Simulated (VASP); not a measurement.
# Li (I4/mmm) in VASP: further runs, part 2 of 2

VASP 6.6.1. Earlier steps stand in the parts before.

## Step 3: Single point, LDA (equal xx and yy strain of -2 %)

File INCAR:

```
ALGO = Normal ; EDIFF = 1E-6
ENCUT = 520 ; GGA = CA
ISIF = 2 ; ISMEAR = -1
LASPH = T ; LCHARG = F
LREAL = F ; LWAVE = F
NBANDS = 8 ; NELM = 80
PREC = Accurate ; SIGMA = 0.05
```

File KPOINTS:

```
k-points
0
Gamma
  13 13 13
```

File POSCAR:

```
Li
1.0
   -1.7150000000      1.7150000000      1.7500000000
    1.7150000000     -1.7150000000      1.7500000000
    1.7150000000      1.7150000000     -1.7500000000
Li
1
Direct
    0.0000000000      0.0000000000      0.0000000000
```

Potentials or basis: VASP PAW LDA potentials, release 64 (Li_sv).

Launch:

```bash
> cat potpaw_LDA.64/Li_sv/POTCAR > POTCAR
> mpirun -np 1 vasp_std > vasp.out
```

OUTCAR:

```text
EDIFF = 1E-6
   ENCUT = 520
   GGA = CA
   ISIF = 2
   ISMEAR = -1
   LASPH = T
   LREAL = F
   NELM = 80
   PREC = Accurate

 ion  position               nearest neighbor table
   1  0.000  0.000  0.000-

  LATTYP: Found a body centered tetragonal cell.
 ALAT       =     3.4300000000
 C/A-ratio  =     1.0204081633

  Lattice vectors:

 A1 = (  -1.7150000000,   1.7150000000,   1.7500000000)
 A2 = (   1.7150000000,  -1.7150000000,   1.7500000000)
 A3 = (   1.7150000000,   1.7150000000,  -1.7500000000)

Analysis of symmetry for initial positions (statically):
=====================================================================
 Subroutine PRICEL returns:
 Original cell was already a primitive cell.

 Routine SETGRP: Setting up the symmetry group for a
 body centered tetragonal supercell.

 Subroutine GETGRP returns: Found 16 space group operations
 (whereof 16 operations were pure point group operations)
 out of a pool of 16 trial point group operations.

The static configuration has the point symmetry D_4h.

Analysis of symmetry for dynamics (positions and initial velocities):
=====================================================================
 Subroutine PRICEL returns:
 Original cell was already a primitive cell.

 Routine SETGRP: Setting up the symmetry group for a
 body centered tetragonal supercell.

 Subroutine GETGRP returns: Found 16 space group operations
 (whereof 16 operations were pure point group operations)
 out of a pool of 16 trial point group operations.

The dynamic configuration has the point symmetry D_4h.

 Subroutine INISYM returns: Found 16 space group operations
 (whereof 16 operations are pure point group operations),
 and found     1 'primitive' translations

----------------------------------------------------------------------------------------

                                     Primitive cell

  volume of cell :      20.5886

  direct lattice vectors                    reciprocal lattice vectors
    -1.715000000  1.715000000  1.750000000     0.000000000  0.291545190  0.285714286
     1.715000000 -1.715000000  1.750000000     0.291545190  0.000000000  0.285714286
     1.715000000  1.715000000 -1.750000000     0.291545190  0.291545190  0.000000000

  length of vectors
     2.990810927  2.990810927  2.990810927     0.408204912  0.408204912  0.412307161

  position of ions in fractional coordinates (direct lattice)
     0.000000000  0.000000000  0.000000000

  ion indices of the primitive-cell ions
   primitive index   ion index
                 1           1

----------------------------------------------------------------------------------------

 KPOINTS: k-points

Automatic generation of k-mesh.
 Grid dimensions read from file:
 generate k-points for:   13   13   13

 Generating k-lattice:

  Cartesian coordinates                     Fractional coordinates (reciprocal lattice)
     0.000000000  0.022426553  0.021978022     0.076923077  0.000000000  0.000000000
     0.022426553  0.000000000  0.021978022     0.000000000  0.076923077  0.000000000
     0.022426553  0.022426553  0.000000000     0.000000000  0.000000000  0.076923077

  Length of vectors
     0.031400378  0.031400378  0.031715935

  Shift w.r.t. Gamma in fractional coordinates (k-lattice)
     0.000000000  0.000000000  0.000000000

 Subroutine IBZKPT returns following result:
 ===========================================

 Found    196 irreducible k-points:

 Following reciprocal coordinates:
            Coordinates               Weight
  0.000000  0.000000  0.000000      1.000000
  0.076923 -0.000000  0.000000      8.000000
  0.153846  0.000000  0.000000      8.000000
  0.230769  0.000000 -0.000000      8.000000
  0.307692  0.000000  0.000000      8.000000
  0.384615 -0.000000  0.000000      8.000000
[... 16 lines left out ...]
  0.384615  0.153846  0.000000     16.000000
  0.461538  0.153846  0.000000     16.000000
 [... further k-points ...]
   k-points           NKPTS =    196   k-points in BZ     NKDIM =    196   number of bands    NBANDS=      8
   number of dos      NEDOS =    301   number of ions     NIONS =      1
   total plane-waves  NPLWV =  13824
   dimension x,y,z NGX =    24 NGY =   24 NGZ =   24
   dimension x,y,z NGXF=    48 NGYF=   48 NGZF=   48
   ions per type =               1
   NGX,Y,Z   is equivalent  to a cutoff of  13.34, 13.34, 13.34 a.u.
   NGXF,Y,Z  is equivalent  to a cutoff of  26.68, 26.68, 26.68 a.u.
 SYSTEM =  unknown system
   PREC   = accura    normal or accurate (medium, high low for compatibility)
   ISTART =      0    job   : 0-new  1-cont  2-samecut
   ICHARG =      2    charge: 1-file 2-atom 10-const
   ISPIN  =      1    spin polarized calculation?
   LNONCOLLINEAR =      F non collinear calculations
   LSORBIT =      F    spin-orbit coupling
   LASPH  =      T    aspherical Exc in radial PAW
   ENCUT  =  520.0 eV  38.22 Ry    6.18 a.u.   5.56  5.56  5.56*2*pi/ulx,y,z
   NELM   =     80;   NELMIN=  2; NELMDL= -5     # of ELM steps
   EDIFF  = 0.1E-05   stopping-criterion for ELM
   LREAL  =      F    real-space projection
   EDIFFG = 0.1E-04   stopping-criterion for IOM
   NSW    =      0    number of steps for IOM
   IBRION =     -1    ionic relax: 0-MD 1-quasi-New 2-CG
   NFREE  =      0    steps in history (QN), initial steepest desc. (CG)
   ISIF   =      2    stress and relaxation
   ISYM   =      2    0-nonsym 1-usesym 2-fastsym
   POTIM  = 0.5000    time-step for ionic-motion
   TEBEG  =    0.0;   TEEND  =   0.0 temperature during run
   PSTRESS=    0.0 pullay stress
   NELECT =       3.0000    total number of electrons
   NUPDOWN=      -1.0000    fix difference up-down
   EMIN   =  10.00;   EMAX   =-10.00  energy-range for DOS
   EFERMI =   0.00;   METHOD = LEGACY
   ISMEAR =    -1;   SIGMA  =   0.05  broadening in eV -4-tet -1-fermi 0-gaus
   EFERMI_NEDOS =   21; number of points for ismear=-14 and -15
   IALGO  =     38    algorithm
   IMIX   =      4    mixing-type and parameters
     AMIX     =   0.40;   BMIX     =  1.00
     AMIX_MAG =   1.60;   BMIX_MAG =  1.00
  volume/ion in A,a.u.               =      20.59       138.94
  Fermi-wavevector in a.u.,A,eV,Ry     =   0.861469  1.627941 10.097284  0.742129
  Thomas-Fermi vector in A             =   1.979128
   LORBIT       =      0    0 simple, 1 ext, 2 COOP (PROOUT), +10 PAW based schemes
   GGA     = CA    functional components
   LHFCALC =     F    Hartree Fock is set to
   AEXX    =    0.0000 exact exchange contribution
   IVDW    =     0    specifies the selected vdW correction
   LEPSILON=     F    determine dielectric tensor
   LRPA    =     F    only Hartree local field effects (RPA)
 non-spin polarized calculation
  energy-cutoff  :      520.00
  volume of cell :       20.59
 maximum number of plane-waves:       571
   NGX = 11   NGY = 11   NGZ = 11

 number of electron       2.9999996 magnetization

 Free energy of the ion-electron system (eV)
  ---------------------------------------------------
  ext. energy  EPLUGINS =         0.00000000
  ---------------------------------------------------
  free energy    TOTEN  =        -2.04204507 eV

  energy without entropy =       -2.03828345  energy(sigma->0) =       -2.04016426

 E-fermi :   0.6158     XC(G=0):  -7.1048

 val. band max:        0.5977649859   @ k =  -0.3077  -0.3077   0.3077
 cond. band min:       0.6354046976   @ k =  -0.3846   0.4615   0.0769
 fundamental gap:      0.0376397117
 Fermi energy:         0.6158353424

 k-point     1 :       0.0000    0.0000    0.0000
  band No.  band energies     occupation
      1     -45.1023      2.00000
      2      -2.9181      2.00000
      3      14.6736      0.00000
      4      14.7679      0.00000
      5      14.7680      0.00000
      6      19.5720      0.00000
      7      19.5720      0.00000
      8      20.0487      0.00000
[... 243 lines left out ...]
 k-point    24 :       0.4615    0.1538    0.0000
  band No.  band energies     occupation
      1     -45.0813      2.00000
      2       1.0301      0.00050
      3       4.0331      0.00000
      4       8.7711      0.00000
      5      11.1784      0.00000
      6      17.1178      0.00000
      7      18.3928      0.00000
      8      21.9708      0.00000

 [... further k-points ...]

------------------------ aborting loop because EDIFF is reached ----------------------------------------

  FORCE on cell =-STRESS in cart. coord.  units (eV):
  Direction    XX          YY          ZZ          XY          YZ          ZX
  --------------------------------------------------------------------------------------
  -------------------------------------------------------------------------------------
  Total       -0.1474521     -0.1474521     -0.1539865      0.0000000      0.0000000      0.0000000
  in kB      -11.4745414    -11.4745414    -11.9830407      0.0000000      0.0000000      0.0000000
  external PRESSURE =     -11.6440411 kB  Pullay stress =       0.0000000 kB

 VOLUME and BASIS-vectors are now :
 -----------------------------------------------------------------------------
  energy-cutoff  :      520.00
  volume of cell :       20.59
      direct lattice vectors                 reciprocal lattice vectors
    -1.715000000  1.715000000  1.750000000     0.000000000  0.291545190  0.285714286
     1.715000000 -1.715000000  1.750000000     0.291545190  0.000000000  0.285714286
     1.715000000  1.715000000 -1.750000000     0.291545190  0.291545190  0.000000000

 POSITION                                       TOTAL-FORCE (eV/Angst)
 -----------------------------------------------------------------------------------
      0.00000      0.00000      0.00000        -0.000000      0.000000      0.000000
 -----------------------------------------------------------------------------------
    total drift:                               -0.000000      0.000000     -0.000000

  FREE ENERGIE OF THE ION-ELECTRON SYSTEM (eV)
  ---------------------------------------------------
  free  energy   TOTEN  =        -2.0420450726 eV

  energy  without entropy=       -2.0382834483  energy(sigma->0) =       -2.04016426
```

Wall time 10 s (1 thread of Intel Xeon 6975P-C, shared host); peak memory 0.13 GiB.

Results:

- Free energy: -2.0420 eV
- Band gap on the k mesh: none (metal or under the smearing width)

Levels at points of the mesh, in eV from the Fermi level:
```tsv
k point	band 1	band 2	band 3	band 4	band 5	band 6
(0.00, 0.00, 0.00)	-45.72	-3.53	14.06	14.15	14.15	18.96
```

Caveat: the cutoff is under 1.25 times the usual one of these potentials, so pressure, stress and relaxed cells hold a basis-set (Pulay) error.

## Step 4: Single point, LDA (equal xx and yy strain of -1 %)

File INCAR:

```
PREC = Accurate
ENCUT = 520
EDIFF = 1E-6
ISMEAR = -1
SIGMA = 0.05
LREAL = False
LASPH = True
NELM = 80
ALGO = Normal
ISIF = 2
LWAVE = False
LCHARG = True
LELF = True
LVHAR = True
NBANDS = 8
```

File KPOINTS:

```
Automatic mesh
0
Gamma
  13 13 13
```

File POSCAR:

```
Li
1.0
   -1.7325000000      1.7325000000      1.7500000000
    1.7325000000     -1.7325000000      1.7500000000
    1.7325000000      1.7325000000     -1.7500000000
Li
1
Direct
    0.0000000000      0.0000000000      0.0000000000
```

Potentials or basis: VASP PAW LDA potentials, release 64 (Li_sv).

Launch:

```bash
> cat potpaw_LDA.64/Li_sv/POTCAR > POTCAR
> mpirun -np 1 vasp_std > vasp.out
```

OUTCAR:

```text
PREC = Accurate
   ENCUT = 520
   EDIFF = 1E-6
   ISMEAR = -1
   LREAL = False
   LASPH = True
   NELM = 80
   ISIF = 2

 ion  position               nearest neighbor table
   1  0.000  0.000  0.000-

  LATTYP: Found a body centered tetragonal cell.
 ALAT       =     3.4650000000
 C/A-ratio  =     1.0101010101

  Lattice vectors:

 A1 = (  -1.7325000000,   1.7325000000,   1.7500000000)
 A2 = (   1.7325000000,  -1.7325000000,   1.7500000000)
 A3 = (   1.7325000000,   1.7325000000,  -1.7500000000)

Analysis of symmetry for initial positions (statically):
=====================================================================
 Subroutine PRICEL returns:
 Original cell was already a primitive cell.

 Routine SETGRP: Setting up the symmetry group for a
 body centered tetragonal supercell.

 Subroutine GETGRP returns: Found 16 space group operations
 (whereof 16 operations were pure point group operations)
 out of a pool of 16 trial point group operations.

The static configuration has the point symmetry D_4h.

Analysis of symmetry for dynamics (positions and initial velocities):
[... 159 lines left out ...]
 val. band max:        0.5597898962   @ k =   0.4615   0.0000   0.0000
 cond. band min:       0.5843978481   @ k =  -0.3077  -0.3077   0.3077
 fundamental gap:      0.0246079519
 Fermi energy:         0.5602267597

 k-point     1 :       0.0000    0.0000    0.0000
  band No.  band energies     occupation
      1     -45.1932      2.00000
      2      -2.9484      2.00000
      3      14.4453      0.00000
      4      14.4943      0.00000
      5      14.4943      0.00000
      6      19.3447      0.00000
      7      19.3447      0.00000
      8      19.5796      0.00000
[... 243 lines left out ...]
 k-point    24 :       0.4615    0.1538    0.0000
  band No.  band energies     occupation
      1     -45.1737      2.00000
      2       0.9794      0.00046
      3       3.9434      0.00000
      4       8.5477      0.00000
      5      10.9489      0.00000
      6      16.7520      0.00000
      7      18.1298      0.00000
      8      21.7515      0.00000

 [... further k-points ...]

------------------------ aborting loop because EDIFF is reached ----------------------------------------

  FORCE on cell =-STRESS in cart. coord.  units (eV):
  Direction    XX          YY          ZZ          XY          YZ          ZX
  --------------------------------------------------------------------------------------
  -------------------------------------------------------------------------------------
  Total       -0.1802795     -0.1802795     -0.1841445      0.0000000      0.0000000      0.0000000
  in kB      -13.7471452    -13.7471452    -14.0418655      0.0000000      0.0000000      0.0000000
  external PRESSURE =     -13.8453853 kB  Pullay stress =       0.0000000 kB

 VOLUME and BASIS-vectors are now :
 -----------------------------------------------------------------------------
  energy-cutoff  :      520.00
  volume of cell :       21.01
      direct lattice vectors                 reciprocal lattice vectors
    -1.732500000  1.732500000  1.750000000     0.000000000  0.288600289  0.285714286
     1.732500000 -1.732500000  1.750000000     0.288600289  0.000000000  0.285714286
     1.732500000  1.732500000 -1.750000000     0.288600289  0.288600289  0.000000000

 POSITION                                       TOTAL-FORCE (eV/Angst)
 -----------------------------------------------------------------------------------
      0.00000      0.00000      0.00000         0.000000     -0.000000      0.000000
 -----------------------------------------------------------------------------------
    total drift:                               -0.000000      0.000000     -0.000000

  FREE ENERGIE OF THE ION-ELECTRON SYSTEM (eV)
  ---------------------------------------------------
  free  energy   TOTEN  =        -2.0389905173 eV

  energy  without entropy=       -2.0352090924  energy(sigma->0) =       -2.03709980
```

stdout:

```text
POSCAR found type information on POSCAR Li
 POSCAR found :  1 types and       1 ions
 scaLAPACK will be used
 LDA part: xc-table for (Slater(with rela. corr.)+CA(PZ))
 , standard interpolation
 POSCAR, INCAR and KPOINTS ok, starting setup
 FFT: planning ... GRIDC
 FFT: planning ... GRID_SOFT
 FFT: planning ... GRID
 WAVECAR not read
 entering main loop
```

It took 14 s on 1 thread of Intel Xeon 6975P-C, shared host; peak memory 0.14 GiB.

What came out:

| Quantity | Value |
| --- | --- |
| Free energy | -2.0390 eV |
| Band gap on the k mesh | none (metal or under the smearing width) |

Caveat: the cutoff is under 1.25 times the usual one of these potentials, so pressure, stress and relaxed cells hold a basis-set (Pulay) error.

## Step 5: The runs side by side

```csv
cell,gap on the mesh (eV)
zz strain of +2 %,none
equal xx and yy strain of -2 %,none
equal xx and yy strain of -1 %,none
```

Alike in all rows: task single point; level LDA; potentials or basis VASP PAW LDA potentials, release 64 (Li_sv); no spin polarisation; k mesh 13 × 13 × 13; cutoff (eV) 520; smearing fermi-dirac 0.05 eV.

Caveats: the cutoff is under 1.25 times the usual one of these potentials, so pressure, stress and relaxed cells hold a basis-set (Pulay) error.

Total energies depend on the potentials used, so only differences within one code and one set of settings carry meaning.
